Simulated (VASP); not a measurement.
# SbPbBrO2 (I4mm) in VASP: single point with PBEsol

Aim: the single point of SbPbBrO2 with PBEsol.

All numbers are computed with VASP 6.6.1; they aren't measurements. Logs are shortened: lines on timing, memory, paths and dates and some standing lists are left out, and cuts for length are marked.

**1. The cell of the first run**

It takes space group I4mm (No. 107, tetragonal). The conventional cell has a = 3.872 Å, b = 3.872 Å, c = 12.757 Å, α = 90.00°, β = 90.00°, γ = 90.00°. Br (site symmetry 4mm) has 4 Pb at 3.27 Å and 5 Sb at 3.48 to 4.23 Å and 8 O at 3.66 to 3.80 Å and 4 Br at 3.87 Å within 4.3 Å. O (site symmetry 2mm) has 2 Sb at 2.16 Å and 2 Pb at 2.44 Å and 4 O at 2.74 Å within 2.9 Å. Within 3.3 Å of Pb (site symmetry 4mm) lie 4 O at 2.44 Å and 4 Br at 3.27 Å. Within 2.9 Å of Sb (site symmetry 4mm) lie 4 O at 2.16 Å.

**2. Single point, PBEsol**

INCAR

```
PREC     = Accurate       # precision mode
ENCUT    = 700            # plane-wave cutoff, eV
EDIFF    = 1E-6           # SCF threshold, eV
ISMEAR   = 0              # smearing method
SIGMA    = 0.05           # smearing width, eV
LREAL    = F              # projectors in reciprocal space
LASPH    = T              # aspherical terms in the spheres
NELM     = 120            # most SCF steps
ALGO     = Normal         # electronic algorithm
ISIF     = 2              # what is computed and relaxed
LWAVE    = F              # write WAVECAR
LCHARG   = F              # write CHGCAR
GGA      = PS             # functional
NBANDS   = 32             # bands
GGA_COMPAT= F
```

KPOINTS

```
regular mesh
0
Gamma
  10 10 10
```

POSCAR

```
SbPbBrO2
1.0
   -1.9361945034      1.9361945034      6.3783869421
    1.9361945034     -1.9361945034      6.3783869421
    1.9361945034      1.9361945034     -6.3783869421
Br O Pb Sb
1 2 1 1
Direct
    0.9982263411      0.9982263411      0.0000000000
    0.7546118661      0.2546118661      0.5000000000
    0.2546118661      0.7546118661      0.5000000000
    0.6383410414      0.6383410414      0.0000000000
    0.3300098854      0.3300098854      0.0000000000
```

Potentials or basis: VASP PAW PBE potentials, release 64 (Br, O, Pb_d, Sb_d_GW).

The run is started by

```
$ cat potpaw_PBE.64/Br/POTCAR potpaw_PBE.64/O/POTCAR potpaw_PBE.64/Pb_d/POTCAR potpaw_PBE.64/Sb_d_GW/POTCAR > POTCAR
$ mpirun -np 1 vasp_std > vasp.out
```

OUTCAR:

```text
PREC = Accurate
   ENCUT = 700
   EDIFF = 1E-6
   ISMEAR = 0
   LREAL = F
   LASPH = T
   NELM = 120
   ISIF = 2
   GGA = PS

 ion  position               nearest neighbor table
   1  0.998  0.998  0.000-   4 3.27   4 3.27   4 3.27   4 3.27
   2  0.755  0.255  0.500-   5 2.16   5 2.16   4 2.44   4 2.44
   3  0.255  0.755  0.500-   5 2.16   5 2.16   4 2.44   4 2.44
   4  0.638  0.638  0.000-   3 2.44   2 2.44   2 2.44   3 2.44   1 3.27   1 3.27   1 3.27   1 3.27
                             5 3.67   5 3.67   5 3.67   5 3.67
   5  0.330  0.330  0.000-   2 2.16   3 2.16   3 2.16   2 2.16   4 3.67   4 3.67   4 3.67   4 3.67

  LATTYP: Found a body centered tetragonal cell.
 ALAT       =     3.8723890068
 C/A-ratio  =     3.2942903881

  Lattice vectors:

 A1 = (  -1.9361945034,   1.9361945034,   6.3783869421)
 A2 = (   1.9361945034,  -1.9361945034,   6.3783869421)
 A3 = (   1.9361945034,   1.9361945034,  -6.3783869421)

Analysis of symmetry for initial positions (statically):
=====================================================================
 Subroutine PRICEL returns:
 Original cell was already a primitive cell.

 Routine SETGRP: Setting up the symmetry group for a
 body centered tetragonal supercell.

 Subroutine GETGRP returns: Found  8 space group operations
 (whereof  8 operations were pure point group operations)
 out of a pool of 16 trial point group operations.

The static configuration has the point symmetry C_4v.

Analysis of symmetry for dynamics (positions and initial velocities):
=====================================================================
 Subroutine PRICEL returns:
 Original cell was already a primitive cell.

 Routine SETGRP: Setting up the symmetry group for a
 body centered tetragonal supercell.

 Subroutine GETGRP returns: Found  8 space group operations
 (whereof  8 operations were pure point group operations)
 out of a pool of 16 trial point group operations.

The dynamic configuration has the point symmetry C_4v.

 Subroutine INISYM returns: Found  8 space group operations
 (whereof  8 operations are pure point group operations),
 and found     1 'primitive' translations

----------------------------------------------------------------------------------------

                                     Primitive cell

  volume of cell :      95.6464

  direct lattice vectors                    reciprocal lattice vectors
    -1.936194503  1.936194503  6.378386942     0.000000000  0.258238518  0.078389725
     1.936194503 -1.936194503  6.378386942     0.258238518  0.000000000  0.078389725
     1.936194503  1.936194503 -6.378386942     0.258238518  0.258238518  0.000000000

  length of vectors
     6.941290823  6.941290823  6.941290823     0.269874196  0.269874196  0.365204415

  position of ions in fractional coordinates (direct lattice)
     0.998226341  0.998226341  0.000000000
     0.754611866  0.254611866  0.500000000
     0.254611866  0.754611866  0.500000000
     0.638341041  0.638341041  0.000000000
     0.330009885  0.330009885  0.000000000

  ion indices of the primitive-cell ions
   primitive index   ion index
                 1           1
                 2           2
                 3           3
                 4           4
                 5           5

----------------------------------------------------------------------------------------

 KPOINTS: regular mesh

Automatic generation of k-mesh.
 Grid dimensions read from file:
 generate k-points for:   10   10   10

 Generating k-lattice:

  Cartesian coordinates                     Fractional coordinates (reciprocal lattice)
     0.000000000  0.025823852  0.007838973     0.100000000  0.000000000 -0.000000000
     0.025823852  0.000000000  0.007838973     0.000000000  0.100000000 -0.000000000
     0.025823852  0.025823852  0.000000000     0.000000000  0.000000000  0.100000000

  Length of vectors
     0.026987420  0.026987420  0.036520442

  Shift w.r.t. Gamma in fractional coordinates (k-lattice)
     0.000000000  0.000000000  0.000000000

 Subroutine IBZKPT returns following result:
 ===========================================

 Found    102 irreducible k-points:

 Following reciprocal coordinates:
            Coordinates               Weight
  0.000000  0.000000  0.000000      1.000000
  0.100000 -0.000000  0.000000      8.000000
  0.200000 -0.000000  0.000000      8.000000
  0.300000 -0.000000  0.000000      8.000000
  0.400000 -0.000000  0.000000      8.000000
  0.500000  0.000000  0.000000      4.000000
[... 16 lines left out ...]
  0.300000  0.300000  0.000000      8.000000
  0.400000  0.300000  0.000000     16.000000
 [... further k-points ...]
   k-points           NKPTS =    102   k-points in BZ     NKDIM =    102   number of bands    NBANDS=     32
   number of dos      NEDOS =    301   number of ions     NIONS =      5
   total plane-waves  NPLWV = 216000
   dimension x,y,z NGX =    60 NGY =   60 NGZ =   60
   dimension x,y,z NGXF=   120 NGYF=  120 NGZF=  120
   ions per type =               1   2   1   1
   NGX,Y,Z   is equivalent  to a cutoff of  14.37, 14.37, 14.37 a.u.
   NGXF,Y,Z  is equivalent  to a cutoff of  28.74, 28.74, 28.74 a.u.
 SYSTEM =  unknown system
   PREC   = accura    normal or accurate (medium, high low for compatibility)
   ISTART =      0    job   : 0-new  1-cont  2-samecut
   ICHARG =      2    charge: 1-file 2-atom 10-const
   ISPIN  =      1    spin polarized calculation?
   LNONCOLLINEAR =      F non collinear calculations
   LSORBIT =      F    spin-orbit coupling
   LASPH  =      T    aspherical Exc in radial PAW
   ENCUT  =  700.0 eV  51.45 Ry    7.17 a.u.  14.97 14.97 14.97*2*pi/ulx,y,z
   NELM   =    120;   NELMIN=  2; NELMDL= -5     # of ELM steps
   EDIFF  = 0.1E-05   stopping-criterion for ELM
   LREAL  =      F    real-space projection
   EDIFFG = 0.1E-04   stopping-criterion for IOM
   NSW    =      0    number of steps for IOM
   IBRION =     -1    ionic relax: 0-MD 1-quasi-New 2-CG
   NFREE  =      0    steps in history (QN), initial steepest desc. (CG)
   ISIF   =      2    stress and relaxation
   ISYM   =      2    0-nonsym 1-usesym 2-fastsym
   POTIM  = 0.5000    time-step for ionic-motion
   TEBEG  =    0.0;   TEEND  =   0.0 temperature during run
   PSTRESS=    0.0 pullay stress
   NELECT =      48.0000    total number of electrons
   NUPDOWN=      -1.0000    fix difference up-down
   EMIN   =  10.00;   EMAX   =-10.00  energy-range for DOS
   EFERMI =   0.00;   METHOD = LEGACY
   ISMEAR =     0;   SIGMA  =   0.05  broadening in eV -4-tet -1-fermi 0-gaus
   EFERMI_NEDOS =   21; number of points for ismear=-14 and -15
   IALGO  =     38    algorithm
   IMIX   =      4    mixing-type and parameters
     AMIX     =   0.40;   BMIX     =  1.00
     AMIX_MAG =   1.60;   BMIX_MAG =  1.00
  volume/ion in A,a.u.               =      19.13       129.09
  Fermi-wavevector in a.u.,A,eV,Ry     =   1.300965  2.458468 23.027998  1.692510
  Thomas-Fermi vector in A             =   2.432130
   LORBIT       =      0    0 simple, 1 ext, 2 COOP (PROOUT), +10 PAW based schemes
   GGA     = PS    functional components
   LHFCALC =     F    Hartree Fock is set to
   AEXX    =    0.0000 exact exchange contribution
   IVDW    =     0    specifies the selected vdW correction
   LEPSILON=     F    determine dielectric tensor
   LRPA    =     F    only Hartree local field effects (RPA)
 non-spin polarized calculation
 Gauss-broadening in eV      SIGMA  =   0.05
  energy-cutoff  :      700.00
  volume of cell :       95.65
 maximum number of plane-waves:      4052
   NGX = 29   NGY = 29   NGZ = 29

 number of electron      48.0000000 magnetization

 Free energy of the ion-electron system (eV)
  ---------------------------------------------------
  ext. energy  EPLUGINS =         0.00000000
  ---------------------------------------------------
  free energy    TOTEN  =       -26.85150200 eV

  energy without entropy =      -26.85150200  energy(sigma->0) =      -26.85150200

 E-fermi :   4.7396     XC(G=0): -10.4380

 val. band max:        4.4635644047   @ k =  -0.3000   0.3000   0.3000
 cond. band min:       5.8484737224   @ k =   0.5000   0.5000   0.5000
 fundamental gap:      1.3849093177
 Fermi energy:         4.7396214929

 k-point     1 :       0.0000    0.0000    0.0000
  band No.  band energies     occupation
      1     -24.3864      2.00000
      2     -24.3262      2.00000
      3     -24.3262      2.00000
      4     -24.3246      2.00000
      5     -24.3083      2.00000
      6     -14.5289      2.00000
[... 24 lines left out ...]
     31      11.2733      0.00000
     32      13.0986      0.00000

 k-point     2 :       0.1000   -0.0000    0.0000
  band No.  band energies     occupation
      1     -24.3839      2.00000
      2     -24.3286      2.00000
      3     -24.3261      2.00000
      4     -24.3227      2.00000
      5     -24.3088      2.00000
      6     -14.4814      2.00000
[... 24 lines left out ...]
     31      11.5425      0.00000
     32      13.3780      0.00000

 k-point     3 :       0.2000   -0.0000    0.0000
  band No.  band energies     occupation
      1     -24.3774      2.00000
      2     -24.3328      2.00000
      3     -24.3259      2.00000
      4     -24.3198      2.00000
      5     -24.3100      2.00000
      6     -14.3436      2.00000
[... 24 lines left out ...]
     31      12.1157      0.00000
     32      13.7479      0.00000

 k-point     4 :       0.3000   -0.0000    0.0000
  band No.  band energies     occupation
      1     -24.3695      2.00000
      2     -24.3380      2.00000
      3     -24.3258      2.00000
      4     -24.3162      2.00000
      5     -24.3115      2.00000
      6     -14.1306      2.00000
[... 654 lines left out ...]
     31      13.2411      0.00000
     32      13.4049      0.00000

 k-point    23 :       0.3000    0.3000    0.0000
  band No.  band energies     occupation
      1     -24.3537      2.00000
      2     -24.3393      2.00000
      3     -24.3285      2.00000
      4     -24.3150      2.00000
      5     -24.3135      2.00000
      6     -13.8298      2.00000
[... 24 lines left out ...]
     31      12.7794      0.00000
     32      14.0584      0.00000

 k-point    24 :       0.4000    0.3000    0.0000
  band No.  band energies     occupation
      1     -24.3486      2.00000
      2     -24.3421      2.00000
      3     -24.3272      2.00000
      4     -24.3163      2.00000
      5     -24.3115      2.00000
      6     -13.6463      2.00000
[... 24 lines left out ...]
     31      12.6224      0.00000
     32      14.0728      0.00000

 [... further k-points ...]

------------------------ aborting loop because EDIFF is reached ----------------------------------------

  FORCE on cell =-STRESS in cart. coord.  units (eV):
  Direction    XX          YY          ZZ          XY          YZ          ZX
  --------------------------------------------------------------------------------------
  -------------------------------------------------------------------------------------
  Total        0.0241871      0.0241871     -0.0157415      0.0000000      0.0000000      0.0000000
  in kB        0.4051591      0.4051591     -0.2636872      0.0000000      0.0000000      0.0000000
  external PRESSURE =       0.1822103 kB  Pullay stress =       0.0000000 kB

 VOLUME and BASIS-vectors are now :
 -----------------------------------------------------------------------------
  energy-cutoff  :      700.00
  volume of cell :       95.65
      direct lattice vectors                 reciprocal lattice vectors
    -1.936194503  1.936194503  6.378386942     0.000000000  0.258238518  0.078389725
     1.936194503 -1.936194503  6.378386942     0.258238518  0.000000000  0.078389725
     1.936194503  1.936194503 -6.378386942     0.258238518  0.258238518  0.000000000

 POSITION                                       TOTAL-FORCE (eV/Angst)
 -----------------------------------------------------------------------------------
      0.00000      0.00000     12.73415         0.000000      0.000000     -0.001025
     -0.00000      1.93619      3.24803         0.000000      0.000000     -0.004202
      1.93619     -0.00000      3.24803         0.000000      0.000000     -0.004202
      0.00000      0.00000      8.14317         0.000000      0.000000     -0.021913
      0.00000      0.00000      4.20986        -0.000000     -0.000000      0.031341
 -----------------------------------------------------------------------------------
    total drift:                               -0.000000     -0.000000      0.003237

  FREE ENERGIE OF THE ION-ELECTRON SYSTEM (eV)
  ---------------------------------------------------
  free  energy   TOTEN  =       -26.8515019952 eV

  energy  without entropy=      -26.8515019952  energy(sigma->0) =      -26.85150200
```

Wall time 24 min (1 thread of Intel Xeon Platinum 8259CL at 2.50GHz (Skylake/Cascade Lake), shared host); peak memory 0.93 GiB.

What came out:

```yaml
Free_energy: -26.8515 eV
Pressure: 0.0 GPa
Largest_force: 0.031 eV/Å
Band_gap_on_the_k_mesh: 1.38 eV (least direct gap 2.27 eV)
```

Forces in eV/Å, atoms in the order of the input:
```
Br   0.000  0.000 -0.001
O    0.000  0.000 -0.004
O    0.000  0.000 -0.004
Pb   0.000  0.000 -0.022
Sb   0.000  0.000  0.031
```

Levels at points of the mesh, in eV from the valence-band top:
```tsv
k point	band 22	band 23	band 24	band 25	band 26	band 27
(0.00, 0.00, 0.00)	-1.55	-1.55	-0.67	1.64	4.24	5.27
(0.50, 0.00, 0.00)	-1.27	-1.18	-0.11	3.13	4.33	5.14
(0.50, 0.50, 0.00)	-1.95	-1.62	-0.90	2.02	3.90	4.42
(0.50, 0.50, 0.50)	-1.41	-1.41	-1.04	1.38	4.36	4.36
```

Caveat: the PAW data sets were made with another functional, which shifts forces and pressure a little; spin-orbit coupling is left out, which moves the levels of the heavy elements. A k mesh can miss the band edges.
